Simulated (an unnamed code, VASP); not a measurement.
# ScHO2 in two plane-wave programs, part 2 of 2

Wanted: the spread between two codes on one cell, functional and k mesh. The cell is taken from a series of runs on this material, whose earlier steps may have relaxed, scaled, displaced or heated it; both programs get it as it stands.

VASP 6.6.1 and the unnamed code.

So far: Set-up; the unnamed code: dielectric response, PBEsol.

### 3. VASP: dielectric response, PBEsol

Level of this step: PBEsol; plane waves and PAW (Sc_sv, H, O) (VASP).

The same cell, functional and mesh now go to VASP, with its own data sets.

Lines of VASP's logs that name or quote its potential files are left out.

Contents of INCAR:

```
SYSTEM = ScHO2
PREC = Accurate
ENCUT = 520
EDIFF = 1E-08
NELM = 120
ISMEAR = 0
SIGMA = 0.01
LREAL = .FALSE.
ALGO = Normal
GGA = PS
NBANDS = 18
LASPH = .TRUE.
LORBIT = 11
LWAVE = .FALSE.
LCHARG = .FALSE.
ISIF = 2
LEPSILON = .TRUE.
GGA_COMPAT = .FALSE.
KPAR = 2
```

Contents of POSCAR:

```
ScHO2
1.0
    1.6165890435      0.9333381194      4.5309241552
   -1.6165890435      0.9333381194      4.5309241552
    0.0000000000     -1.8666762389      4.5309241552
Sc H O
1 1 2
Direct
    0.0000000000      0.0000000000      0.0000000000
    0.5000000000      0.5000000000      0.5000000000
    0.5897010000      0.5897010000      0.5897010000
    0.4102990000      0.4102990000      0.4102990000
```

Contents of KPOINTS:

```
Automatic mesh
0
Gamma
8 8 8
0 0 0
```

PAW data sets: Sc_sv, H and O (PBE family, release 64).

Run with:

```bash
$ mpirun -np 2 vasp_std
```

Numbers of over 12 decimals in the logs are rounded to 6 here.

The program printed:

```text
[banner, memory and clock lines left out]
running    2 mpi-ranks, on    1 nodes
 distrk:  each k-point on    1 cores,    2 groups
 distr:  one band on    1 cores,    1 groups

 POSCAR found type information on POSCAR ScH O
 POSCAR found :  3 types and       4 ions
|                                                                             |
|               ----> ADVICE to this user running VASP <----                  |
|                                                                             |
|     You enforced a specific xc type in the INCAR file but a different       |
|     [... a line on the potential file left out ...]
|     I HOPE YOU KNOW WHAT YOU ARE DOING!                                     |
|                                                                             |

 LDA part: xc-table for (Slater+PW92), standard interpolation
 POSCAR, INCAR and KPOINTS ok, starting setup
 FFT: planning ... GRIDC
 FFT: planning ... GRID_SOFT
 FFT: planning ... GRID
 WAVECAR not read
 entering main loop
       N       E                     dE             d eps       ncg     rms          rms(c)
DAV:   1     0.244940975025E+03    0.24494E+03   -0.11997E+04  2380   0.141E+03
DAV:   2    -0.728178025833E+01   -0.25222E+03   -0.24532E+03  2566   0.418E+02
DAV:   3    -0.355676308486E+02   -0.28286E+02   -0.27579E+02  3226   0.133E+02
DAV:   4    -0.363972236458E+02   -0.82959E+00   -0.82829E+00  3462   0.242E+01
DAV:   5    -0.364070153531E+02   -0.97917E-02   -0.97876E-02  3190   0.223E+00    0.159E+01
DAV:   6    -0.310323781793E+02    0.53746E+01   -0.24130E+01  3634   0.539E+01    0.661E+00
DAV:   7    -0.309205015955E+02    0.11188E+00   -0.98724E-01  3216   0.820E+00    0.407E+00
DAV:   8    -0.308707177208E+02    0.49784E-01   -0.34609E-01  3634   0.777E+00    0.125E+00
DAV:   9    -0.308616001496E+02    0.91176E-02   -0.14582E-02  3616   0.161E+00    0.589E-01
DAV:  10    -0.308590029736E+02    0.25972E-02   -0.21878E-02  3564   0.169E+00    0.122E-01
DAV:  11    -0.308589814940E+02    0.21480E-04   -0.11292E-03  3228   0.262E-01    0.357E-02
DAV:  12    -0.308590965910E+02   -0.11510E-03   -0.28066E-04  3448   0.191E-01    0.271E-02
DAV:  13    -0.308590813571E+02    0.15234E-04   -0.67897E-05  3660   0.768E-02    0.871E-03
DAV:  14    -0.308590815731E+02   -0.21602E-06   -0.43007E-06  3556   0.208E-02    0.275E-03
DAV:  15    -0.308590815597E+02    0.13426E-07   -0.83424E-07  3510   0.825E-03    0.101E-03
DAV:  16    -0.308590815903E+02   -0.30620E-07   -0.70159E-08  3658   0.279E-03    0.389E-04
DAV:  17    -0.308590815863E+02    0.40359E-08   -0.10537E-08  1512   0.116E-03
   1 F= -.30859082E+02 E0= -.30859082E+02  d E =-.310744E-16
 Linear response reoptimize wavefunctions to high precision
DAV:   1    -0.308590815855E+02    0.82855E-09   -0.62544E-09  3424   0.918E-04
DAV:   2    -0.308590815855E+02    0.95497E-11   -0.76944E-11  1280   0.707E-05
 Linear response G [H, r] |phi>, progress :
  Direction:   1
       N       E                     dE             d eps       ncg     rms
RMM:   1    -0.107360074888E+03   -0.10736E+03   -0.11060E+04  3152   0.207E+03
RMM:   2    -0.115609993397E+03   -0.82499E+01   -0.69858E+01  3677   0.834E+01
RMM:   3    -0.117385349338E+03   -0.17754E+01   -0.75571E+00  4352   0.214E+01
RMM:   4    -0.117530254038E+03   -0.14490E+00   -0.85991E-01  4866   0.579E+00
RMM:   5    -0.117549989570E+03   -0.19736E-01   -0.89046E-02  4866   0.166E+00
RMM:   6    -0.117551597012E+03   -0.16074E-02   -0.14144E-02  4881   0.535E-01
RMM:   7    -0.117551798851E+03   -0.20184E-03   -0.12039E-03  4917   0.167E-01
RMM:   8    -0.117551820062E+03   -0.21211E-04   -0.15596E-04  4815   0.467E-02
RMM:   9    -0.117551823164E+03   -0.31027E-05   -0.13412E-05  4595   0.140E-02
RMM:  10    -0.117551823402E+03   -0.23724E-06   -0.49102E-07  4333   0.466E-03
RMM:  11    -0.117551823529E+03   -0.12783E-06    0.68265E-07  4065   0.170E-03
RMM:  12    -0.117551823528E+03    0.18214E-08    0.10064E-06  3645   0.774E-04
RMM:  13    -0.117551823503E+03    0.24592E-07    0.13219E-06  3163   0.450E-04
RMM:  14    -0.117551823517E+03   -0.14300E-07    0.11681E-06  2666   0.361E-04
RMM:  15    -0.117551823526E+03   -0.84748E-08    0.11032E-06  2241   0.339E-04
RMM:  16    -0.117551823524E+03    0.14176E-08    0.11035E-06  1965   0.331E-04
RMM:  17    -0.117551823525E+03   -0.93030E-09    0.11451E-06  1866   0.329E-04
 Linear response G [H, r] |phi>, progress :
  Direction:   2
       N       E                     dE             d eps       ncg     rms
RMM:   1    -0.106334367130E+03   -0.10633E+03   -0.11057E+04  3042   0.207E+03
RMM:   2    -0.115342405461E+03   -0.90080E+01   -0.72446E+01  3645   0.842E+01
RMM:   3    -0.116773391894E+03   -0.14310E+01   -0.66064E+00  4252   0.221E+01
RMM:   4    -0.116949681807E+03   -0.17629E+00   -0.83575E-01  4775   0.595E+00
[...]
RMM:   5    -0.116538005006E+03   -0.10985E-01   -0.10629E-01  4626   0.155E+00
RMM:   6    -0.116538913526E+03   -0.90852E-03   -0.11864E-02  4637   0.475E-01
RMM:   7    -0.116538990552E+03   -0.77026E-04   -0.12365E-03  4673   0.148E-01
RMM:   8    -0.116539000525E+03   -0.99731E-05   -0.11758E-04  4579   0.463E-02
RMM:   9    -0.116539006918E+03   -0.63925E-05   -0.22861E-05  4426   0.159E-02
RMM:  10    -0.116539007531E+03   -0.61301E-06   -0.79782E-06  4121   0.562E-03
[...]
RMM:  11    -0.361793205822E+00   -0.15986E-07   -0.74990E-08  3481   0.107E-03
RMM:  12    -0.361793209203E+00   -0.33814E-08   -0.19053E-08  3108   0.454E-04
 change of polarisation eV/A/(eV/A) component  2 :    -0.050     0.724    -0.018
 dielectric tensor                  component  2 :    -0.220     4.192    -0.077
 Linear response to external field (no local field effect), progress :
  Direction:   3
       N       E                     dE             d eps       ncg     rms          rms(c)
RMM:   1    -0.153536039330E+00   -0.15354E+00   -0.30304E+00  2514   0.492E+01
RMM:   2    -0.315929457199E+00   -0.16239E+00    0.30981E-01  3332   0.441E+00
RMM:   3    -0.354452768365E+00   -0.38523E-01    0.11997E-02  3503   0.222E+00
RMM:   4    -0.370553872441E+00   -0.16101E-01   -0.26965E-02  4108   0.809E-01
RMM:   5    -0.371638157480E+00   -0.10843E-02   -0.40008E-03  4266   0.321E-01
RMM:   6    -0.371794657858E+00   -0.15650E-03   -0.75080E-04  4359   0.135E-01
RMM:   7    -0.371821391749E+00   -0.26734E-04   -0.11611E-04  4096   0.487E-02
RMM:   8    -0.371826307669E+00   -0.49159E-05   -0.23826E-05  4009   0.205E-02
RMM:   9    -0.371826849181E+00   -0.54151E-06   -0.21711E-06  3745   0.624E-03
RMM:  10    -0.371826913286E+00   -0.64105E-07   -0.35360E-07  3515   0.227E-03
RMM:  11    -0.371826925118E+00   -0.11833E-07   -0.47513E-08  3095   0.905E-04
RMM:  12    -0.371826927545E+00   -0.24271E-08   -0.14149E-08  2649   0.373E-04
 change of polarisation eV/A/(eV/A) component  3 :     0.018    -0.018     0.744
 dielectric tensor                  component  3 :     0.078    -0.077     4.281
 Linear response to external field, progress :
  Direction:   1
       N       E                     dE             d eps       ncg     rms          rms(c)
RMM:   1    -0.163294677954E+00   -0.16329E+00   -0.35791E+00  5610   0.529E+01
RMM:   2    -0.326733291671E+00   -0.16344E+00    0.21476E-01  7050   0.473E+00    0.826E-01
RMM:   3    -0.338337180587E+00   -0.11604E-01    0.98654E-02  6788   0.322E+00    0.490E-01
RMM:   4    -0.367011588802E+00   -0.28674E-01   -0.13107E-02  7982   0.176E+00    0.129E-01
RMM:   5    -0.371357439853E+00   -0.43459E-02   -0.17344E-03  9191   0.607E-01    0.625E-02
RMM:   6    -0.376307521466E+00   -0.49501E-02   -0.87253E-04  9959   0.261E-01    0.200E-02
RMM:   7    -0.375295647508E+00    0.10119E-02   -0.19935E-04  9985   0.936E-02    0.508E-03
RMM:   8    -0.375603572735E+00   -0.30793E-03   -0.34919E-05 10325   0.347E-02    0.200E-03
RMM:   9    -0.375661259797E+00   -0.57687E-04   -0.48297E-06 10288   0.125E-02    0.345E-04
RMM:  10    -0.375674884773E+00   -0.13625E-04   -0.81653E-07 10414   0.457E-03    0.200E-04
RMM:  11    -0.375675711201E+00   -0.82643E-06   -0.10937E-07 10352   0.167E-03    0.731E-05
RMM:  12    -0.375678006599E+00   -0.22954E-05   -0.18063E-08  9916   0.726E-04    0.115E-05
RMM:  13    -0.375678511505E+00   -0.50491E-06   -0.29532E-09  8573   0.278E-04    0.120E-05
RMM:  14    -0.375678258272E+00    0.25323E-06   -0.79635E-10  6098   0.133E-04    0.111E-06
 change of polarisation eV/A/(eV/A) component  1 :     0.701    -0.013    -0.005
 dielectric tensor                  component  1 :     4.091    -0.058    -0.020
 Linear response to external field, progress :
  Direction:   2
       N       E                     dE             d eps       ncg     rms          rms(c)
RMM:   1    -0.162593298636E+00   -0.16259E+00   -0.35721E+00  5554   0.530E+01
RMM:   2    -0.327035319298E+00   -0.16444E+00    0.20517E-01  7079   0.473E+00    0.826E-01
RMM:   3    -0.338388747051E+00   -0.11353E-01    0.97902E-02  6839   0.322E+00    0.489E-01
RMM:   4    -0.367054226134E+00   -0.28665E-01   -0.14447E-02  8181   0.175E+00    0.131E-01
RMM:   5    -0.371404801540E+00   -0.43506E-02   -0.15840E-03  9432   0.603E-01    0.613E-02
RMM:   6    -0.376231657677E+00   -0.48269E-02   -0.79976E-04 10192   0.257E-01    0.193E-02
RMM:   7    -0.375391618643E+00    0.84004E-03   -0.17774E-04 10057   0.941E-02    0.431E-03
RMM:   8    -0.375598070693E+00   -0.20645E-03   -0.29868E-05 10518   0.342E-02    0.181E-03
RMM:   9    -0.375642596656E+00   -0.44526E-04   -0.45736E-06 10631   0.113E-02    0.892E-04
RMM:  10    -0.375676309244E+00   -0.33713E-04   -0.89833E-07 10415   0.509E-03    0.243E-04
RMM:  11    -0.375675295084E+00    0.10142E-05   -0.14639E-07 10225   0.189E-03    0.891E-05
RMM:  12    -0.375677976874E+00   -0.26818E-05   -0.22649E-08 10084   0.750E-04    0.176E-05
RMM:  13    -0.375678133163E+00   -0.15629E-06   -0.53676E-09  9155   0.325E-04    0.121E-05
RMM:  14    -0.375678110664E+00    0.22499E-07   -0.69234E-10  6457   0.143E-04    0.429E-06
 change of polarisation eV/A/(eV/A) component  2 :    -0.013     0.701    -0.000
 dielectric tensor                  component  2 :    -0.058     4.091    -0.000
 Linear response to external field, progress :
  Direction:   3
       N       E                     dE             d eps       ncg     rms          rms(c)
RMM:   1    -0.153536039330E+00   -0.15354E+00   -0.30304E+00  2514   0.492E+01
RMM:   2    -0.315929457199E+00   -0.16239E+00    0.30981E-01  3332   0.441E+00    0.106E+00
RMM:   3    -0.342219960913E+00   -0.26291E-01   -0.24065E-01  3628   0.324E+00    0.632E-01
RMM:   4    -0.345131385012E+00   -0.29114E-02   -0.17775E-02  3996   0.112E+00    0.382E-01
RMM:   5    -0.355837940203E+00   -0.10707E-01   -0.10273E-02  4101   0.846E-01    0.118E-01
RMM:   6    -0.357800011964E+00   -0.19621E-02   -0.20283E-03  4372   0.381E-01    0.369E-02
RMM:   7    -0.358234184354E+00   -0.43417E-03   -0.39704E-04  4419   0.114E-01    0.272E-02
RMM:   8    -0.358928806541E+00   -0.69462E-03   -0.11462E-04  4486   0.746E-02    0.166E-02
RMM:   9    -0.358854604076E+00    0.74202E-04   -0.13050E-05  4274   0.297E-02    0.142E-03
RMM:  10    -0.358876840176E+00   -0.22236E-04    0.64172E-07  4459   0.107E-02    0.703E-04
RMM:  11    -0.358886573518E+00   -0.97333E-05    0.64905E-07  4394   0.330E-03    0.581E-04
RMM:  12    -0.358895984631E+00   -0.94111E-05    0.50504E-08  4391   0.129E-03    0.158E-04
RMM:  13    -0.358896400226E+00   -0.41560E-06    0.19258E-07  4299   0.481E-04    0.774E-05
RMM:  14    -0.358897354613E+00   -0.95439E-06    0.26978E-08  4030   0.288E-04    0.384E-05
RMM:  15    -0.358897268156E+00    0.86457E-07   -0.20431E-08  2784   0.116E-04    0.948E-06
 change of polarisation eV/A/(eV/A) component  3 :     0.012    -0.016     0.673
 dielectric tensor                  component  3 :     0.054    -0.069     3.968
 Born effective charges drift removed
```

Parts of OUTCAR (step 3):

```text
ion  position               nearest neighbor table
   1  0.000  0.000  0.000-   3 2.14   4 2.14   3 2.14   3 2.14   4 2.14   4 2.14
   2  0.500  0.500  0.500-   3 1.22   4 1.22
   3  0.590  0.590  0.590-   2 1.22   1 2.14   1 2.14   1 2.14
   4  0.410  0.410  0.410-   2 1.22   1 2.14   1 2.14   1 2.14

  LATTYP: Found a trigonal (rhomboedric) cell.
 ALAT       =     4.9003830341
 COS(alpha) =     0.7823447222

 Subroutine GETGRP returns: Found 12 space group operations
 (whereof 12 operations were pure point group operations)

The static configuration has the point symmetry D_3d.

 Found     65 irreducible k-points:

   k-points           NKPTS =     65   k-points in BZ     NKDIM =     65   number of bands    NBANDS=     18

   dimension x,y,z NGX =    36 NGY =   36 NGZ =   36
   dimension x,y,z NGXF=    72 NGYF=   72 NGZF=   72

   ENCUT  =  520.0 eV  38.22 Ry    6.18 a.u.   9.11  9.11  9.11*2*pi/ulx,y,z

   NELECT =      24.0000    total number of electrons

 k-points in reciprocal lattice and weights: Automatic mesh
   0.00000000  0.00000000  0.00000000       0.002
   0.12500000  0.00000000  0.00000000       0.012
   0.25000000  0.00000000  0.00000000       0.012
   0.37500000 -0.00000000 -0.00000000       0.012
   0.50000000  0.00000000  0.00000000       0.006
   0.12500000  0.12500000  0.00000000       0.012
   0.25000000  0.12500000 -0.00000000       0.023
   0.37500000  0.12500000  0.00000000       0.023
   0.50000000  0.12500000 -0.00000000       0.023
[...]
-0.37500000  0.50000000  0.37500000       0.012
   0.50000000  0.50000000  0.50000000       0.002

 average (electrostatic) potential at core
       1 -47.4071       2 -33.8704       3 -71.8742       4 -71.8742

  Total       -1.1933400     -1.1933400     -1.2194428      0.0000000      0.0000000     -0.0000000
  in kB      -46.6120386    -46.6120386    -47.6316194      0.0000000      0.0000000     -0.0000000
  external PRESSURE =     -46.9518989 kB  Pullay stress =       0.0000000 kB

  energy-cutoff  :      520.00
  volume of cell :       41.02
      direct lattice vectors                 reciprocal lattice vectors
     1.616589044  0.933338119  4.530924155     0.309293201  0.178570513  0.073568509
    -1.616589044  0.933338119  4.530924155    -0.309293201  0.178570513  0.073568509
     0.000000000 -1.866676239  4.530924155     0.000000000 -0.357141026  0.073568509

 POSITION                                       TOTAL-FORCE (eV/Angst)
 -----------------------------------------------------------------------------------
      0.00000      0.00000      0.00000         0.000000      0.000000     -0.000000
      0.00000     -0.00000      6.79639        -0.000000      0.000000     -0.000000
      0.00000     -0.00000      8.01567         0.000000     -0.000000      0.187878
      0.00000     -0.00000      5.57710         0.000000      0.000000     -0.187878
 -----------------------------------------------------------------------------------
    total drift:                               -0.000000      0.000000      0.000000

 MACROSCOPIC STATIC DIELECTRIC TENSOR (including local field effects in DFT)
 ------------------------------------------------------
           4.091361     0.000000     0.000000
           0.000000     4.091361    -0.000000
           0.000000    -0.000000     3.968244
 ------------------------------------------------------

 PIEZOELECTRIC TENSOR (including local field effects)  for field in x, y, z        (C/m^2)
          XX          YY          ZZ          XY          YZ          ZX
  --------------------------------------------------------------------------------
  x     0.00000     0.00000     0.00000     0.00000     0.00000     0.00000
  y     0.00000     0.00000     0.00000     0.00000     0.00000     0.00000
  z     0.00000     0.00000     0.00000     0.00000     0.00000     0.00000

 BORN EFFECTIVE CHARGES (including local field effects) (in |e|, cummulative output)
 ---------------------------------------------------------------------------------
 ion    1
    1     4.23165     0.00000     0.00000
    2     0.00000     4.23165    -0.00000
    3     0.00000    -0.00000     2.55911
 ion    2
    1     0.21185     0.00000     0.00000
    2     0.00000     0.21185    -0.00000
    3     0.00000    -0.00000     3.25316
 ion    3
    1    -2.22175     0.00000     0.00000
    2     0.00000    -2.22175     0.00000
    3     0.00000     0.00000    -2.90614
 ion    4
    1    -2.22175     0.00000     0.00000
    2     0.00000    -2.22175     0.00000
    3     0.00000     0.00000    -2.90614
```

### 4. Differences

Known differences besides the potentials themselves: fixed occupations in the unnamed code, narrow Gaussian smearing in VASP; the cutoff is 420 eV in the unnamed code and 520 eV in VASP; the unnamed code makes its cores anew for this functional, VASP keeps those of its PBE data sets. Total energies have different zeros and are not compared.

The two programs side by side:

| quantity | unnamed code | VASP | difference |
| --- | --- | --- | --- |
| ε∞ xx | 4.07 | 4.09 | -0.41 % |
| ε∞ yy | 4.07 | 4.09 | -0.41 % |
| ε∞ zz | 3.97 | 3.97 | +0.01 % |

### 5. Results

```json
{
  "difference in ε∞ xx (dielectric response, PBEsol)": "-0.41 %"
}
```

The difference in ε∞ xx is -0.41 % (dielectric response, PBEsol), within the 5 % picked in this series as the mark of a large difference. How closely two codes agree says nothing of how well the functional describes the real material.

[Lines on the potential files, build, host, timing and source positions are cut from VASP's logs without a mark.]

[Logs are printed without paths, hosts, clocks, repeated set-up lines and the standing remarks that a program may print on its own settings, such as how far it seeks lower states.]

[Hosts, paths, dates, database ids (printed as entryN), source tags and the programs' standing remarks are cut or masked in the printed files.]

[VASP runs that did not converge can be left out without a line of their own.]
